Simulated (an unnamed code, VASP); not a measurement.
# ZrO2: VASP beside the unnamed code, part 2 of 3

One calculation is typed for both programs; each brings its own data sets. How far apart do they land? The cell is taken from a series of runs on this material, whose earlier steps may have relaxed, scaled, displaced or heated it; both programs get it as it stands.

VASP 6.6.1 and the unnamed code.

So far: The starting structure; the unnamed code: zone-centre phonons, PBE.

### 3. VASP: zone-centre phonons, PBE

Level of this step: PBE; plane waves and PAW (O, Zr_sv) (VASP).

The same cell, functional and mesh now go to VASP, with its own data sets.

Lines of VASP's logs that name or quote its potential files are left out.

File INCAR:

```
SYSTEM = ZrO2
PREC = Accurate
ENCUT = 600
EDIFF = 1E-08
NELM = 120
ISMEAR = 0
SIGMA = 0.01
LREAL = .FALSE.
ALGO = Normal
GGA = PE
NBANDS = 30
LASPH = .TRUE.
LORBIT = 11
LWAVE = .FALSE.
LCHARG = .FALSE.
ISIF = 2
IBRION = 8
LEPSILON = .TRUE.
GGA_COMPAT = .FALSE.
EFERMI = MIDGAP
KPAR = 2
```

File POSCAR:

```
ZrO2
1.0
    3.6664068950      0.0000000000      0.0000000000
    0.0000000000      3.6664068950      0.0000000000
    0.0000000000      0.0000000000      5.4627511210
O Zr
4 2
Direct
    0.0000000000      0.5000000000      0.1789219642
    0.0000000000      0.5000000000      0.6789219642
    0.5000000000      0.0000000000      0.3210780358
    0.5000000000      0.0000000000      0.8210780358
    0.0000000000      0.0000000000      0.0000000000
    0.5000000000      0.5000000000      0.5000000000
```

File KPOINTS:

```
Automatic mesh
0
Gamma
8 8 6
0 0 0
```

PAW data sets: O and Zr_sv (PBE family, release 64).

The run is started by

```
> mpirun -np 2 vasp_std
```

The program printed:

```text
[banner, memory and clock lines left out]
running    2 mpi-ranks, on    1 nodes
 distrk:  each k-point on    1 cores,    2 groups
 distr:  one band on    1 cores,    1 groups

 POSCAR found type information on POSCAR O Zr
 POSCAR found :  2 types and       6 ions
 LDA part: xc-table for (Slater+PW92), standard interpolation
 POSCAR, INCAR and KPOINTS ok, starting setup
 FFT: planning ... GRIDC
 FFT: planning ... GRID_SOFT
 FFT: planning ... GRID
 WAVECAR not read
 entering main loop
       N       E                     dE             d eps       ncg     rms          rms(c)
DAV:   1     0.478150177810E+03    0.47815E+03   -0.29698E+04  3600   0.181E+03
DAV:   2    -0.371431882765E+02   -0.51529E+03   -0.49879E+03  4770   0.452E+02
DAV:   3    -0.679972814760E+02   -0.30854E+02   -0.30728E+02  5268   0.107E+02
DAV:   4    -0.695299708242E+02   -0.15327E+01   -0.15308E+01  5382   0.191E+01
DAV:   5    -0.695719842495E+02   -0.42013E-01   -0.42011E-01  4596   0.260E+00    0.341E+01
DAV:   6    -0.572375519149E+02    0.12334E+02   -0.67337E+01  4450   0.506E+01    0.138E+01
DAV:   7    -0.572832581382E+02   -0.45706E-01   -0.50422E+00  5034   0.131E+01    0.802E+00
DAV:   8    -0.572541005701E+02    0.29158E-01   -0.51521E-01  4538   0.500E+00    0.884E-01
DAV:   9    -0.572498146877E+02    0.42859E-02   -0.10645E-01  4568   0.167E+00    0.603E-01
DAV:  10    -0.572511372702E+02   -0.13226E-02   -0.26918E-02  4216   0.122E+00    0.317E-01
DAV:  11    -0.572508747994E+02    0.26247E-03   -0.52045E-03  4292   0.503E-01    0.153E-01
DAV:  12    -0.572507888924E+02    0.85907E-04   -0.58200E-04  4202   0.165E-01    0.285E-02
DAV:  13    -0.572507966024E+02   -0.77100E-05   -0.43399E-05  4868   0.464E-02    0.139E-02
DAV:  14    -0.572507973282E+02   -0.72581E-06   -0.26001E-06  4788   0.946E-03    0.304E-03
DAV:  15    -0.572507973074E+02    0.20836E-07   -0.43598E-07  4546   0.413E-03    0.122E-03
DAV:  16    -0.572507973362E+02   -0.28862E-07   -0.43759E-08  3672   0.136E-03    0.348E-04
DAV:  17    -0.572507973296E+02    0.66630E-08   -0.87278E-09  2682   0.682E-04
   1 F= -.57250797E+02 E0= -.57250797E+02  d E =0.000000E+00
 Linear response reoptimize wavefunctions to high precision
DAV:   1    -0.572507973304E+02   -0.80672E-09   -0.27168E-09  2644   0.278E-04
DAV:   2    -0.572507973305E+02   -0.12096E-09   -0.87598E-10  2550   0.153E-04
DAV:   3    -0.572507973305E+02   -0.26375E-10   -0.38300E-10  2478   0.853E-05
 Linear response G [H, r] |phi>, progress :
  Direction:   1
       N       E                     dE             d eps       ncg     rms
RMM:   1    -0.185475643348E+03   -0.18548E+03    0.13192E+03  7945   0.189E+02
RMM:   2    -0.184780374022E+03    0.69527E+00   -0.61195E+01  6676   0.378E+01
RMM:   3    -0.188194894006E+03   -0.34145E+01   -0.19834E+01  8266   0.133E+01
RMM:   4    -0.188760894589E+03   -0.56600E+00   -0.33802E+00  8710   0.551E+00
RMM:   5    -0.188871949751E+03   -0.11106E+00   -0.58328E-01  8862   0.209E+00
RMM:   6    -0.188890762616E+03   -0.18813E-01   -0.12060E-01  8926   0.902E-01
RMM:   7    -0.188894764420E+03   -0.40018E-02   -0.26898E-02  8994   0.404E-01
RMM:   8    -0.188895489811E+03   -0.72539E-03   -0.48617E-03  9193   0.199E-01
RMM:   9    -0.188895719068E+03   -0.22926E-03   -0.25139E-03  9162   0.104E-01
RMM:  10    -0.188895771823E+03   -0.52755E-04   -0.16579E-03  9200   0.586E-02
RMM:  11    -0.188895782866E+03   -0.11043E-04   -0.12450E-03  9046   0.340E-02
RMM:  12    -0.188895785459E+03   -0.25922E-05   -0.10855E-03  8893   0.212E-02
RMM:  13    -0.188895790866E+03   -0.54076E-05   -0.81321E-04  8799   0.143E-02
RMM:  14    -0.188895788575E+03    0.22911E-05   -0.92054E-04  8668   0.106E-02
RMM:  15    -0.188895791485E+03   -0.29100E-05   -0.63583E-04  8588   0.860E-03
RMM:  16    -0.188895790147E+03    0.13382E-05   -0.64167E-04  8497   0.752E-03
RMM:  17    -0.188895790732E+03   -0.58565E-06   -0.63518E-04  8312   0.690E-03
RMM:  18    -0.188895790558E+03    0.17430E-06   -0.58625E-04  8084   0.657E-03
RMM:  19    -0.188895789961E+03    0.59689E-06   -0.60923E-04  7952   0.639E-03
RMM:  20    -0.188895790351E+03   -0.38978E-06   -0.56480E-04  7823   0.629E-03
 Linear response G [H, r] |phi>, progress :
  Direction:   2
       N       E                     dE             d eps       ncg     rms
RMM:   1    -0.177422431941E+03   -0.17742E+03    0.14343E+03  7898   0.190E+02
RMM:   2    -0.180419040498E+03   -0.29966E+01   -0.76051E+01  6745   0.362E+01
RMM:   3    -0.183650536805E+03   -0.32315E+01   -0.18573E+01  7858   0.120E+01
RMM:   4    -0.184158337045E+03   -0.50780E+00   -0.34816E+00  8387   0.514E+00
RMM:   5    -0.184262373820E+03   -0.10404E+00   -0.64186E-01  8487   0.200E+00
RMM:   6    -0.184278790856E+03   -0.16417E-01   -0.13973E-01  8584   0.896E-01
RMM:   7    -0.184282757873E+03   -0.39670E-02   -0.31092E-02  8658   0.397E-01
RMM:   8    -0.184283665138E+03   -0.90726E-03   -0.43436E-03  8607   0.196E-01
[...]
RMM:   1    -0.385611715077E+00   -0.38561E+00    0.19129E-01 17118   0.305E+00
RMM:   2    -0.368592814576E+00    0.17019E-01   -0.21112E-02 15460   0.635E-01    0.259E-01
RMM:   3    -0.370784430769E+00   -0.21916E-02   -0.51057E-03 16442   0.279E-01    0.142E-01
RMM:   4    -0.372989095530E+00   -0.22047E-02   -0.14108E-03 15861   0.176E-01    0.353E-02
[...]
RMM:   2    -0.374496815576E+00    0.13502E-01   -0.20837E-02 11077   0.578E-01    0.322E-01
RMM:   3    -0.375999718547E+00   -0.15029E-02   -0.34567E-03 11615   0.227E-01    0.196E-01
RMM:   4    -0.377815034062E+00   -0.18153E-02   -0.14696E-03 11895   0.156E-01    0.488E-02
RMM:   5    -0.377873698669E+00   -0.58665E-04   -0.36143E-04 13031   0.604E-02    0.169E-02
RMM:   6    -0.377873547821E+00    0.15085E-06   -0.58498E-05 13882   0.264E-02    0.815E-03
RMM:   7    -0.377873404196E+00    0.14363E-06   -0.22280E-06 14270   0.118E-02    0.635E-03
RMM:   8    -0.377862410310E+00    0.10994E-04    0.99159E-07 12772   0.944E-03    0.175E-03
RMM:   9    -0.377867030962E+00   -0.46207E-05   -0.44058E-06 14696   0.423E-03    0.608E-04
RMM:  10    -0.377867327072E+00   -0.29611E-06    0.13888E-06 15185   0.205E-03    0.333E-04
RMM:  11    -0.377867195008E+00    0.13206E-06    0.40337E-07 15062   0.107E-03    0.163E-04
RMM:  12    -0.377867182936E+00    0.12072E-07   -0.85308E-07 14541   0.666E-04    0.794E-05
RMM:  13    -0.377867142585E+00    0.40351E-07   -0.38757E-07 15339   0.411E-04    0.431E-05
RMM:  14    -0.377867223261E+00   -0.80676E-07   -0.34080E-07 15508   0.275E-04    0.375E-05
[...]
RMM:  21    -0.377867232641E+00    0.13709E-08    0.28356E-07 14156   0.140E-04    0.876E-07
RMM:  22    -0.377867234427E+00   -0.17861E-08    0.28633E-07 13375   0.139E-04    0.433E-07
RMM:  23    -0.377867243528E+00   -0.91013E-08    0.18429E-07 12819   0.138E-04    0.274E-07
RMM:  24    -0.377867244311E+00   -0.78222E-09    0.17160E-07 12062   0.138E-04    0.216E-07
RMM:  25    -0.377867246509E+00   -0.21978E-08    0.15312E-07 11689   0.138E-04    0.145E-07
RMM:  26    -0.377867249492E+00   -0.29833E-08    0.12436E-07 11349   0.138E-04    0.102E-07
RMM:  27    -0.377867251157E+00   -0.16653E-08    0.10685E-07 10727   0.138E-04    0.120E-07
RMM:  28    -0.377867253218E+00   -0.20612E-08    0.89177E-08 10310   0.138E-04    0.137E-07
 first order change of Fermi-energy  -0.87709E-01
 force on displaced ion       1 direction 3 :   0.000   0.000 -11.116
 Born effective charge ion    1 direction 3 :   0.000   0.000  -2.271
 Linear response progress:
  Degree of freedom:   4/  5
       N       E                     dE             d eps       ncg     rms          rms(c)
RMM:   1    -0.739013741782E+00   -0.73901E+00    0.20615E+00  9492   0.106E+01
RMM:   2    -0.691454349486E+00    0.47559E-01   -0.17143E-01 12341   0.209E+00    0.285E-01
RMM:   3    -0.692749403883E+00   -0.12951E-02   -0.35991E-02 15154   0.649E-01    0.149E-01
RMM:   4    -0.694283498417E+00   -0.15341E-02   -0.95595E-03 18429   0.264E-01    0.712E-02
RMM:   5    -0.694631556095E+00   -0.34806E-03   -0.77464E-04 18491   0.955E-02    0.233E-02
RMM:   6    -0.694584646745E+00    0.46909E-04   -0.19097E-04 19299   0.455E-02    0.495E-03
RMM:   7    -0.694547595032E+00    0.37052E-04   -0.36386E-05 19631   0.214E-02    0.121E-03
RMM:   8    -0.694547721193E+00   -0.12616E-06   -0.17361E-05 19917   0.113E-02    0.528E-04
RMM:   9    -0.694554279221E+00   -0.65580E-05   -0.14096E-05 19983   0.663E-03    0.196E-04
RMM:  10    -0.694556640417E+00   -0.23612E-05   -0.10924E-05 20341   0.424E-03    0.322E-04
RMM:  11    -0.694558413002E+00   -0.17726E-05   -0.72842E-06 19924   0.282E-03    0.677E-05
RMM:  12    -0.694558367796E+00    0.45206E-07   -0.55355E-06 20453   0.204E-03    0.109E-04
RMM:  13    -0.694558470531E+00   -0.10274E-06   -0.38055E-06 19994   0.153E-03    0.569E-05
RMM:  14    -0.694557714888E+00    0.75564E-06   -0.29945E-06 20039   0.119E-03    0.108E-04
RMM:  15    -0.694558620144E+00   -0.90526E-06   -0.26309E-06 19310   0.949E-04    0.948E-05
RMM:  16    -0.694559040769E+00   -0.42062E-06   -0.19476E-06 20412   0.767E-04    0.988E-05
RMM:  17    -0.694559574712E+00   -0.53394E-06   -0.14618E-06 19834   0.635E-04    0.926E-05
 first order change of Fermi-energy   0.20685E-04
 force on displaced ion       5 direction 1 :  -7.542   0.000  -0.000
 Born effective charge ion    5 direction 1 :   5.854   0.000   0.000
 Linear response progress:
  Degree of freedom:   5/  5
       N       E                     dE             d eps       ncg     rms          rms(c)
RMM:   1    -0.805463869242E+00   -0.80546E+00    0.15733E+00  7738   0.973E+00
RMM:   2    -0.767970197868E+00    0.37494E-01   -0.13060E-01  9433   0.197E+00    0.293E-01
RMM:   3    -0.769653265839E+00   -0.16831E-02   -0.41667E-02 12236   0.667E-01    0.169E-01
RMM:   4    -0.771818061067E+00   -0.21648E-02   -0.11727E-02 13035   0.319E-01    0.886E-02
RMM:   5    -0.772276645458E+00   -0.45858E-03   -0.85786E-04 14660   0.105E-01    0.535E-02
RMM:   6    -0.772457416570E+00   -0.18077E-03   -0.20886E-04 13301   0.612E-02    0.461E-03
RMM:   7    -0.772416835357E+00    0.40581E-04   -0.71155E-05 14840   0.271E-02    0.371E-03
RMM:   8    -0.772396268047E+00    0.20567E-04   -0.19614E-05 15103   0.141E-02    0.144E-03
RMM:   9    -0.772395828680E+00    0.43937E-06   -0.77089E-06 15332   0.747E-03    0.663E-04
RMM:  10    -0.772397690472E+00   -0.18618E-05   -0.22032E-06 15421   0.441E-03    0.541E-04
RMM:  11    -0.772397877966E+00   -0.18749E-06   -0.37660E-06 15662   0.250E-03    0.374E-04
RMM:  12    -0.772398064320E+00   -0.18635E-06   -0.30392E-06 15374   0.165E-03    0.253E-04
RMM:  13    -0.772398240903E+00   -0.17658E-06   -0.15110E-06 15481   0.111E-03    0.909E-05
RMM:  14    -0.772397640862E+00    0.60004E-06   -0.11524E-06 15639   0.770E-04    0.500E-05
[...]
RMM:  21    -0.772398165488E+00   -0.12195E-06    0.46874E-08 15071   0.198E-04    0.113E-05
RMM:  22    -0.772398207617E+00   -0.42128E-07    0.63301E-09 15789   0.183E-04    0.105E-05
RMM:  23    -0.772398202333E+00    0.52842E-08    0.12735E-07 15543   0.174E-04    0.728E-06
RMM:  24    -0.772398201593E+00    0.73973E-09    0.12103E-07 15411   0.168E-04    0.632E-06
RMM:  25    -0.772398196194E+00    0.53986E-08    0.17554E-07 15031   0.164E-04    0.426E-06
RMM:  26    -0.772398206234E+00   -0.10040E-07    0.11836E-07 14904   0.162E-04    0.290E-06
RMM:  27    -0.772398204617E+00    0.16169E-08    0.19480E-07 14775   0.160E-04    0.135E-06
RMM:  28    -0.772398212645E+00   -0.80277E-08    0.95425E-08 14259   0.159E-04    0.761E-07
 first order change of Fermi-energy  -0.41824E-04
 force on displaced ion       5 direction 3 :   0.000   0.000 -19.653
 Born effective charge ion    5 direction 3 :   0.000   0.000   4.541
 Born effective charges drift removed
 Linear response finished
```

(Part 2 of 3 ends here.)

[Lines on the potential files, build, host, timing and source positions are cut from VASP's logs without a mark.]

[Logs are printed without paths, hosts, clocks, repeated set-up lines and the standing remarks that a program may print on its own settings, such as how far it seeks lower states.]

[Hosts, paths, dates, database ids (printed as entryN), source tags and the programs' standing remarks are cut or masked in the printed files.]

[VASP runs that did not converge can be left out without a line of their own.]
